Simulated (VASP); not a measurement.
# Lattice of In2Ni3Se2 across functionals and dispersion corrections, part 4 of 4

Aim: relax In2Ni3Se2 with several functionals and dispersion schemes, and compare the cells. The start is a computed cell from the Materials Project.

VASP 6.6.1, plane waves and PAW; the level of theory is named at each step.

Still holding for the runs below: The k-mesh is coarse for a metal.

So far. Step 6 (Relaxation with AM05): It ends at 16.62 Å³/atom, -3.0 % from the start, with 0.00 GPa left. The conventional cell has a = 5.343 and c = 14.123 Å. Step 7 (Relaxation with rev-vdW-DF2): It ends at 17.28 Å³/atom, +0.8 % from the start, with -0.02 GPa left. The conventional cell has a = 5.426 and c = 14.238 Å.

## Step 8: Relaxation with optB88-vdW

This step: optB88-vdW, spin-polarised from a ferromagnetic start; plane waves and PAW (In_d, Ni, Se) (VASP 6.6.1).

optB88-vdW pairs nonlocal correlation with a B88-type exchange refitted to the binding of molecular dimers.

INCAR reads:

```
SYSTEM = In2Ni3Se2
PREC = Accurate
ENCUT = 520
EDIFF = 1E-06
NELM = 100
ISMEAR = -1
SIGMA = 0.05
LREAL = .FALSE.
ALGO = Normal
GGA = BO
AGGAC = 0
LUSE_VDW = .TRUE.
PARAM1 = 0.1833333333
PARAM2 = 0.22
LASPH = .TRUE.
NBANDS = 47
ISPIN = 2
MAGMOM = 0 0 1 1 1 0 0
LMAXMIX = 4
LORBIT = 11
LWAVE = .FALSE.
LCHARG = .FALSE.
KPAR = 8
IBRION = 2
NSW = 60
ISIF = 3
EDIFFG = -0.01
```

POSCAR reads:

```
In2Ni3Se2
1.0
    2.7100825649      1.5646668984      4.7174557328
   -2.7100825649      1.5646668984      4.7174557328
    0.0000000000     -3.1293337967      4.7174557328
In Ni Se
2 3 2
Direct
    0.0000000000      0.0000000000      0.0000000000
    0.5000000000      0.5000000000      0.5000000000
    0.0000000000      0.0000000000      0.5000000000
    0.0000000000      0.5000000000      0.0000000000
    0.5000000000      0.0000000000      0.0000000000
    0.2827914800      0.2827914800      0.2827914800
    0.7172085200      0.7172085200      0.7172085200
```

KPOINTS reads:

```
Automatic mesh
0
Gamma
5 5 5
0 0 0
```

PAW data sets: In_d, Ni and Se (PBE family, release 64).

The run is started by

```console
> mpirun -np 8 vasp_std
```

Log:

```text
[... set-up lines as in an earlier step ...]
 entering main loop
       N       E                     dE             d eps       ncg     rms          rms(c)
DAV:   1     0.658541828021E+03    0.65854E+03   -0.29596E+04  3572   0.187E+03
DAV:   2     0.736912760073E+02   -0.58485E+03   -0.55906E+03  3572   0.458E+02
DAV:   3    -0.966709908512E+01   -0.83358E+02   -0.79927E+02  3895   0.182E+02
DAV:   4    -0.141999331297E+02   -0.45328E+01   -0.44905E+01  4185   0.422E+01
[...]
DAV:  14    -0.126271242039E+02   -0.51840E-05   -0.22175E-05  4414   0.358E-02    0.399E-02
DAV:  15    -0.126271277472E+02   -0.35433E-05   -0.12456E-05  4046   0.232E-02    0.996E-03
DAV:  16    -0.126271280509E+02   -0.30369E-06   -0.41757E-06  3717   0.174E-02
   1 F= -.12627128E+02 E0= -.12613008E+02  d E =-.126271E+02  mag=     0.0005
[... from here on, the cycles between the ionic steps are left out ...]
   2 F= -.12644374E+02 E0= -.12627928E+02  d E =-.172455E-01  mag=     0.0000
   3 F= -.12674973E+02 E0= -.12659625E+02  d E =-.478453E-01  mag=     0.0000
   4 F= -.12674961E+02 E0= -.12659637E+02  d E =-.478333E-01  mag=    -0.0000
   5 F= -.12675522E+02 E0= -.12660281E+02  d E =-.560314E-03  mag=    -0.0000
   6 F= -.12675737E+02 E0= -.12660556E+02  d E =-.775572E-03  mag=    -0.0000
   7 F= -.12675738E+02 E0= -.12660674E+02  d E =-.777053E-03  mag=    -0.0000
   8 F= -.12675809E+02 E0= -.12660687E+02  d E =-.847693E-03  mag=    -0.0000
   9 F= -.12675809E+02 E0= -.12660692E+02  d E =-.847407E-03  mag=    -0.0000
[...]
reached required accuracy - stopping structural energy minimisation
```

Wall time 17 min (8 MPI ranks of AMD EPYC 7R43, shared host); peak memory 6.5 GiB; 2.3 h of CPU time.

From OUTCAR (step 8):

```text
  Total        0.0155373      0.0155373      0.0547029     -0.0000000      0.0000000     -0.0000000
  in kB        0.2005033      0.2005033      0.7059208     -0.0000000      0.0000000     -0.0000000
  external PRESSURE =       0.3689758 kB  Pullay stress =       0.0000000 kB

 POSITION                                       TOTAL-FORCE (eV/Angst)
 -----------------------------------------------------------------------------------
     -0.00000      0.00000      0.00000        -0.000000     -0.000000      0.000000
     -0.00000      0.00000      7.15878         0.000000     -0.000000     -0.000000
     -0.00000     -1.58217      2.38626         0.000000     -0.000000      0.000000
     -1.37020      0.79108      2.38626         0.000000     -0.000000      0.000000
      1.37020      0.79108      2.38626        -0.000000     -0.000000      0.000000
     -0.00000      0.00000      4.05396        -0.000000      0.000000      0.009534
     -0.00000      0.00000     10.26360         0.000000     -0.000000     -0.009534
 -----------------------------------------------------------------------------------
    total drift:                               -0.000000      0.000000     -0.000000

  FREE ENERGIE OF THE ION-ELECTRON SYSTEM (eV)
  ---------------------------------------------------
  free  energy   TOTEN  =       -12.6758087478 eV

  energy  without entropy=      -12.6455758569  energy(sigma->0) =      -12.66069230

 magnetization (x)
# of ion       s       p       d       tot
------------------------------------------
    1       -0.000   0.000   0.000   0.000
    2       -0.000  -0.000  -0.000  -0.000
    3       -0.000  -0.000  -0.000  -0.000
    4       -0.000  -0.000  -0.000  -0.000
    5       -0.000  -0.000  -0.000  -0.000
    6        0.000   0.000  -0.000   0.000
    7        0.000   0.000  -0.000   0.000
--------------------------------------------------
tot         -0.000  -0.000  -0.000  -0.000

[... 2 parts as in an earlier step ...]

[... 2 further parts left out ...]
[key lines of the parts left out:]
E-fermi :   7.3834
```

It ends at 17.74 Å³/atom, +3.4 % from the start, with 0.04 GPa left. The conventional cell has a = 5.481 and c = 14.318 Å.

## Step 9: The cells as a table

This step: relaxed cells at several levels; plane waves and PAW (VASP 6.6.1).

No new run; the numbers come from the runs before.

Lengths are those of the conventional cell; cost is the wall time of each run, as given at its step, times its ranks, without the set-up around it. Results by level, by row:

```tsv
level	volume (Å³/atom)	change from the start (%)	a (Å)	c (Å)	largest site moment (μB)	cost (core minutes)
LDA	16.16	-5.8	5.294	13.98	0	66.4
PBEsol	16.66	-2.8	5.351	14.11	0	41.1
r2SCAN	17.22	0.4	5.425	14.18	0	118
r2SCAN + rVV10	16.95	-1.1	5.393	14.13	0	231
AM05	16.62	-3	5.343	14.12	0	42.1
rev-vdW-DF2	17.28	0.8	5.426	14.24	0	117
optB88-vdW	17.74	3.4	5.481	14.32	0	136
```

## Step 10: Results

```yaml
volume_lda: 16.16 Å³/atom
volume_pbesol: 16.66 Å³/atom
volume_r2scan: 17.22 Å³/atom
volume_r2scan_rvv10: 16.95 Å³/atom
volume_am05: 16.62 Å³/atom
volume_rev_vdw_df2: 17.28 Å³/atom
volume_optb88_vdw: 17.74 Å³/atom
```

What this shows: For In2Ni3Se2 the levels give volumes between 16.16 Å³/atom (LDA) and 17.74 Å³/atom (optB88-vdW), a spread of 9.8 %, while the cost of the finished runs spans a factor of 5.6. The costs hold the number of ionic steps as well as the price of the functional. All runs lost the moments they were started with, so they describe a non-magnetic state; an order that doesn't fit this cell would change the volume. Adding rVV10 to r2SCAN changes the volume by -1.5 % (a by -0.6 % and c by -0.4 %). Within 0.02 Å all end in space group R-3m; the runs can't lower the symmetry of the start. The k-sampling is coarse for a metal, so the Fermi level, moments, pressures and the shape of the cell carry errors. Only the typed magnetic starts were tried, so the magnetic ground state may differ and with it the other results. Each is a single relaxation on the plane waves of the start cell, so larger changes of volume carry a basis-set error that was not tested here. Zero-point and thermal expansion are not included.

[Lines on the potential files, build, host, timing and source positions are cut from VASP's logs without a mark.]

[Logs are printed without paths, hosts, clocks, repeated set-up lines and the standing remarks that a program may print on its own settings, such as how far it seeks lower states.]

[Hosts, paths, dates, database ids (printed as entryN), source tags and the programs' standing remarks are cut or masked in the printed files.]

[A measured line is paired with the nearest computed mode of its activity, which favours agreement.]

[In band tables of VASP the shares of atoms and orbitals are scaled to a sum of 1 inside the atoms' spheres.]
